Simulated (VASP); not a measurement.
# SrTl (Pm-3m) in VASP: relaxation of cell and atoms with PBE

Aim: the relaxation of cell and atoms of SrTl with PBE.

Program: VASP 6.6.1. These are calculated values, not measurements. Logs are shortened: lines on timing, memory, paths and dates and some standing lists are left out, and cuts for length are marked.

## Step 1: The cell of the first run

It takes space group Pm-3m (No. 221, cubic). Conventional cell: a = 4.161 Å, b = 4.161 Å, c = 4.161 Å, α = 90.00°, β = 90.00°, γ = 90.00°. Sr (site symmetry m-3m) has 8 Tl at 3.60 Å as nearest neighbours. Tl (site symmetry m-3m) is surrounded by 8 Sr at 3.60 Å.

## Step 2: Relaxation of cell and atoms, PBE (Mg -> Sr on all its sites, in the parent's cell)

Input file INCAR:

```
PREC = Accurate ; ENCUT = 600
EDIFF = 1E-6 ; ISMEAR = 0
SIGMA = 0.1 ; LREAL = False
LASPH = True ; NELM = 100
ALGO = Normal ; ISIF = 3
LWAVE = False ; LCHARG = False
GGA = PE ; IBRION = 2
NSW = 80 ; EDIFFG = -0.01
```

Input file KPOINTS:

```
regular mesh
0
Gamma
  10 10 10
```

Input file POSCAR:

```
SrTl
1.0
    4.1613267790      0.0000000000      0.0000000000
    0.0000000000      4.1613267790      0.0000000000
    0.0000000000      0.0000000000      4.1613267790
Sr Tl
1 1
Direct
    0.0000000000      0.0000000000      0.0000000000
    0.5000000000      0.5000000000      0.5000000000
```

Potentials or basis: VASP PAW PBE potentials, release 64 (Sr_sv, Tl_d).

On the command line:

```console
cat potpaw_PBE.64/Sr_sv/POTCAR potpaw_PBE.64/Tl_d/POTCAR > POTCAR
mpirun -np 1 vasp_std > vasp.out
```

OUTCAR:

```text
PREC = Accurate
   ENCUT = 600
   EDIFF = 1E-6
   ISMEAR = 0
   LREAL = False
   LASPH = True
   NELM = 100
   ISIF = 3
   GGA = PE
   IBRION = 2
   NSW = 80
   EDIFFG = -0.01

 ion  position               nearest neighbor table
   1  0.000  0.000  0.000-   2 3.60   2 3.60   2 3.60   2 3.60   2 3.60   2 3.60   2 3.60   2 3.60

   2  0.500  0.500  0.500-   1 3.60   1 3.60   1 3.60   1 3.60   1 3.60   1 3.60   1 3.60   1 3.60

  LATTYP: Found a simple cubic cell.
 ALAT       =     4.1613267790

  Lattice vectors:

 A1 = (   4.1613267790,   0.0000000000,   0.0000000000)
 A2 = (   0.0000000000,   4.1613267790,   0.0000000000)
 A3 = (   0.0000000000,   0.0000000000,   4.1613267790)

Analysis of symmetry for initial positions (statically):
=====================================================================
 Subroutine PRICEL returns:
 Original cell was already a primitive cell.

 Routine SETGRP: Setting up the symmetry group for a
 simple cubic supercell.

 Subroutine GETGRP returns: Found 48 space group operations
 (whereof 48 operations were pure point group operations)
 out of a pool of 48 trial point group operations.

The static configuration has the point symmetry O_h .

Analysis of symmetry for dynamics (positions and initial velocities):
=====================================================================
 Subroutine PRICEL returns:
 Original cell was already a primitive cell.

 Routine SETGRP: Setting up the symmetry group for a
 simple cubic supercell.

 Subroutine GETGRP returns: Found 48 space group operations
 (whereof 48 operations were pure point group operations)
 out of a pool of 48 trial point group operations.

The dynamic configuration has the point symmetry O_h .

 Subroutine INISYM returns: Found 48 space group operations
 (whereof 48 operations are pure point group operations),
 and found     1 'primitive' translations

----------------------------------------------------------------------------------------

                                     Primitive cell

  volume of cell :      72.0602

  direct lattice vectors                    reciprocal lattice vectors
     4.161326779  0.000000000  0.000000000     0.240307972  0.000000000  0.000000000
     0.000000000  4.161326779  0.000000000     0.000000000  0.240307972  0.000000000
     0.000000000  0.000000000  4.161326779     0.000000000  0.000000000  0.240307972

  length of vectors
     4.161326779  4.161326779  4.161326779     0.240307972  0.240307972  0.240307972

  position of ions in fractional coordinates (direct lattice)
     0.000000000  0.000000000  0.000000000
     0.500000000  0.500000000  0.500000000

  ion indices of the primitive-cell ions
   primitive index   ion index
                 1           1
                 2           2

----------------------------------------------------------------------------------------

 KPOINTS: regular mesh

Automatic generation of k-mesh.
 Grid dimensions read from file:
 generate k-points for:   10   10   10

 Generating k-lattice:

  Cartesian coordinates                     Fractional coordinates (reciprocal lattice)
     0.024030797  0.000000000  0.000000000     0.100000000  0.000000000  0.000000000
     0.000000000  0.024030797  0.000000000     0.000000000  0.100000000  0.000000000
     0.000000000  0.000000000  0.024030797     0.000000000  0.000000000  0.100000000

  Length of vectors
     0.024030797  0.024030797  0.024030797

  Shift w.r.t. Gamma in fractional coordinates (k-lattice)
     0.000000000  0.000000000  0.000000000

 Subroutine IBZKPT returns following result:
 ===========================================

 Found     56 irreducible k-points:

 Following reciprocal coordinates:
            Coordinates               Weight
  0.000000  0.000000  0.000000      1.000000
  0.100000  0.000000  0.000000      6.000000
  0.200000  0.000000  0.000000      6.000000
  0.300000  0.000000  0.000000      6.000000
  0.400000  0.000000  0.000000      6.000000
  0.500000  0.000000  0.000000      3.000000
[... 16 lines left out ...]
  0.200000  0.100000  0.100000     24.000000
  0.300000  0.100000  0.100000     24.000000
 [... further k-points ...]
   k-points           NKPTS =     56   k-points in BZ     NKDIM =     56   number of bands    NBANDS=     15
   number of dos      NEDOS =    301   number of ions     NIONS =      2
   total plane-waves  NPLWV =  46656
   dimension x,y,z NGX =    36 NGY =   36 NGZ =   36
   dimension x,y,z NGXF=    72 NGYF=   72 NGZF=   72
   ions per type =               1   1
   NGX,Y,Z   is equivalent  to a cutoff of  14.38, 14.38, 14.38 a.u.
   NGXF,Y,Z  is equivalent  to a cutoff of  28.76, 28.76, 28.76 a.u.
 SYSTEM =  unknown system
   PREC   = accura    normal or accurate (medium, high low for compatibility)
   ISTART =      0    job   : 0-new  1-cont  2-samecut
   ICHARG =      2    charge: 1-file 2-atom 10-const
   ISPIN  =      1    spin polarized calculation?
   LNONCOLLINEAR =      F non collinear calculations
   LSORBIT =      F    spin-orbit coupling
   LASPH  =      T    aspherical Exc in radial PAW
   ENCUT  =  600.0 eV  44.10 Ry    6.64 a.u.   8.31  8.31  8.31*2*pi/ulx,y,z
   NELM   =    100;   NELMIN=  2; NELMDL= -5     # of ELM steps
   EDIFF  = 0.1E-05   stopping-criterion for ELM
   LREAL  =      F    real-space projection
   EDIFFG = -.1E-01   stopping-criterion for IOM
   NSW    =     80    number of steps for IOM
   IBRION =      2    ionic relax: 0-MD 1-quasi-New 2-CG
   NFREE  =      1    steps in history (QN), initial steepest desc. (CG)
   ISIF   =      3    stress and relaxation
   ISYM   =      2    0-nonsym 1-usesym 2-fastsym
   POTIM  = 0.5000    time-step for ionic-motion
   TEBEG  =    0.0;   TEEND  =   0.0 temperature during run
   PSTRESS=    0.0 pullay stress
   NELECT =      23.0000    total number of electrons
   NUPDOWN=      -1.0000    fix difference up-down
   EMIN   =  10.00;   EMAX   =-10.00  energy-range for DOS
   EFERMI =   0.00;   METHOD = LEGACY
   ISMEAR =     0;   SIGMA  =   0.10  broadening in eV -4-tet -1-fermi 0-gaus
   EFERMI_NEDOS =   21; number of points for ismear=-14 and -15
   IALGO  =     38    algorithm
   IMIX   =      4    mixing-type and parameters
     AMIX     =   0.40;   BMIX     =  1.00
     AMIX_MAG =   1.60;   BMIX_MAG =  1.00
  volume/ion in A,a.u.               =      36.03       243.14
  Fermi-wavevector in a.u.,A,eV,Ry     =   1.118800  2.114225 17.030582  1.251712
  Thomas-Fermi vector in A             =   2.255434
   LORBIT       =      0    0 simple, 1 ext, 2 COOP (PROOUT), +10 PAW based schemes
   GGA     = PE    functional components
   LHFCALC =     F    Hartree Fock is set to
   AEXX    =    0.0000 exact exchange contribution
   IVDW    =     0    specifies the selected vdW correction
   LEPSILON=     F    determine dielectric tensor
   LRPA    =     F    only Hartree local field effects (RPA)
 conjugate gradient relaxation of ions
 non-spin polarized calculation
 Gauss-broadening in eV      SIGMA  =   0.10
  energy-cutoff  :      600.00
  volume of cell :       72.06
 maximum number of plane-waves:      2469
 NGX is ok and might be reduce to    36
   NGX = 17   NGY = 17   NGZ = 17

--------------------------------------- Ionic step        1  -------------------------------------------

 number of electron      22.9999998 magnetization

 Free energy of the ion-electron system (eV)
  ---------------------------------------------------
  ext. energy  EPLUGINS =         0.00000000
  ---------------------------------------------------
  free energy    TOTEN  =        -4.72562699 eV

  energy without entropy =       -4.72334207  energy(sigma->0) =       -4.72448453

------------------------ aborting loop because EDIFF is reached ----------------------------------------

  FORCE on cell =-STRESS in cart. coord.  units (eV):
  Direction    XX          YY          ZZ          XY          YZ          ZX
  --------------------------------------------------------------------------------------
  -------------------------------------------------------------------------------------
  Total       -0.3395793     -0.3395793     -0.3395793      0.0000000     -0.0000000     -0.0000000
  in kB       -7.5501639     -7.5501639     -7.5501639      0.0000000     -0.0000000     -0.0000000
  external PRESSURE =      -7.5501639 kB  Pullay stress =       0.0000000 kB
[... 57 lines left out ...]
  energy  without entropy=       -4.7287245348  energy(sigma->0) =       -4.72981684

--------------------------------------- Ionic step        3  -------------------------------------------

 number of electron      23.0000003 magnetization

 Free energy of the ion-electron system (eV)
  ---------------------------------------------------
  ext. energy  EPLUGINS =         0.00000000
  ---------------------------------------------------
  free energy    TOTEN  =        -4.73123253 eV

  energy without entropy =       -4.72908568  energy(sigma->0) =       -4.73015910

 E-fermi :   4.0427     XC(G=0):  -9.0461

 val. band max:        3.9849058011   @ k =   0.3000   0.3000   0.3000
 cond. band min:       4.0623242570   @ k =   0.2000   0.2000   0.2000
 fundamental gap:      0.0774184559
 Fermi energy:         4.0426676194

 k-point     1 :       0.0000    0.0000    0.0000
  band No.  band energies     occupation
      1     -31.9261      2.00000
      2     -13.8771      2.00000
      3     -13.8771      2.00000
      4     -13.8771      2.00000
      5      -7.3523      2.00000
      6      -7.3523      2.00000
      7      -7.2582      2.00000
      8      -7.2582      2.00000
      9      -7.2582      2.00000
     10      -3.6146      2.00000
     11       5.3023      0.00000
     12       5.3023      0.00000
     13       6.7880      0.00000
     14       6.7880      0.00000
     15       6.7880      0.00000
[... 397 lines left out ...]
 k-point    24 :       0.3000    0.1000    0.1000
  band No.  band energies     occupation
      1     -31.9191      2.00000
      2     -13.9906      2.00000
      3     -13.8844      2.00000
      4     -13.8835      2.00000
      5      -7.3257      2.00000
      6      -7.2829      2.00000
      7      -7.2762      2.00000
      8      -7.2608      2.00000
      9      -7.2591      2.00000
     10      -2.7405      2.00000
     11       2.6730      2.00000
     12       5.1030      0.00000
     13       5.5429      0.00000
     14       6.1669      0.00000
     15       8.0080      0.00000

 [... further k-points ...]

------------------------ aborting loop because EDIFF is reached ----------------------------------------

  FORCE on cell =-STRESS in cart. coord.  units (eV):
  Direction    XX          YY          ZZ          XY          YZ          ZX
  --------------------------------------------------------------------------------------
  -------------------------------------------------------------------------------------
  Total       -0.0044539     -0.0044539     -0.0044539     -0.0000000      0.0000000     -0.0000000
  in kB       -0.1022578     -0.1022578     -0.1022578     -0.0000000      0.0000000     -0.0000000
  external PRESSURE =      -0.1022578 kB  Pullay stress =       0.0000000 kB
[... 17 lines left out ...]
  FREE ENERGIE OF THE ION-ELECTRON SYSTEM (eV)
  ---------------------------------------------------
  free  energy   TOTEN  =        -4.7312325273 eV

  energy  without entropy=       -4.7290856792  energy(sigma->0) =       -4.73015910

 reached required accuracy - stopping structural energy minimisation
```

Wall time 1.7 min (1 thread of Intel Xeon Platinum 8488C (Sapphire Rapids), shared host); peak memory 0.27 GiB.

Results:

```yaml
Free_energy: -4.7312 eV
Relaxed_volume: 34.89 Å³/atom
Relaxed_cell: a = 4.117 Å, b = 4.117 Å, c = 4.117 Å, α = 90.00°, β = 90.00°, γ = 90.00°
Space_group_after_relaxing_to_0.05_Å: Pm-3m (No. 221)
Energy_gained_by_relaxing: 2.8 meV/atom
Ionic_steps: 3
Pressure_after_relaxing: 0.0 GPa
Band_gap_on_the_k_mesh: none (metal or under the smearing width)
```

Step by step:
```tsv
step	energy change (eV)	largest force (eV/Å)	pressure (GPa)	volume (Å³)
1	0.0000	0.0000	-0.76	72.06
2	-0.0053	0.0000	-0.19	70.30
3	-0.0056	0.0000	-0.01	69.78
```

Final structure:
```cif
data_structure
_symmetry_space_group_name_H-M 'P 1'
_symmetry_Int_Tables_number 1
_cell_length_a 4.1170
_cell_length_b 4.1170
_cell_length_c 4.1170
_cell_angle_alpha 90.000
_cell_angle_beta 90.000
_cell_angle_gamma 90.000
_cell_volume 69.78
loop_
_atom_site_label
_atom_site_type_symbol
_atom_site_fract_x
_atom_site_fract_y
_atom_site_fract_z
_atom_site_occupancy
Sr1 Sr 0.00000 0.00000 0.00000 1
Tl1 Tl 0.50000 0.50000 0.50000 1
```

Levels at points of the mesh, in eV from the Fermi level:
| k point | band 7 | band 8 | band 9 | band 10 | band 11 | band 12 | band 13 | band 14 | band 15 |
| --- | --- | --- | --- | --- | --- | --- | --- | --- | --- |
| (0.00, 0.00, 0.00) | -11.30 | -11.30 | -11.30 | -7.66 | 1.26 | 1.26 | 2.75 | 2.75 | 2.75 |
| (0.50, 0.00, 0.00) | -11.32 | -11.29 | -11.27 | -6.30 | -2.83 | 1.62 | 1.62 | 1.65 | 4.88 |
| (0.50, 0.50, 0.00) | -11.34 | -11.33 | -11.19 | -5.87 | -0.80 | -0.80 | 0.91 | 3.60 | 3.60 |
| (0.50, 0.50, 0.50) | -11.35 | -11.19 | -11.19 | -4.74 | -1.29 | -1.29 | -1.29 | 4.09 | 4.09 |

The run has no spin-orbit coupling, so splittings on Tl are missing.
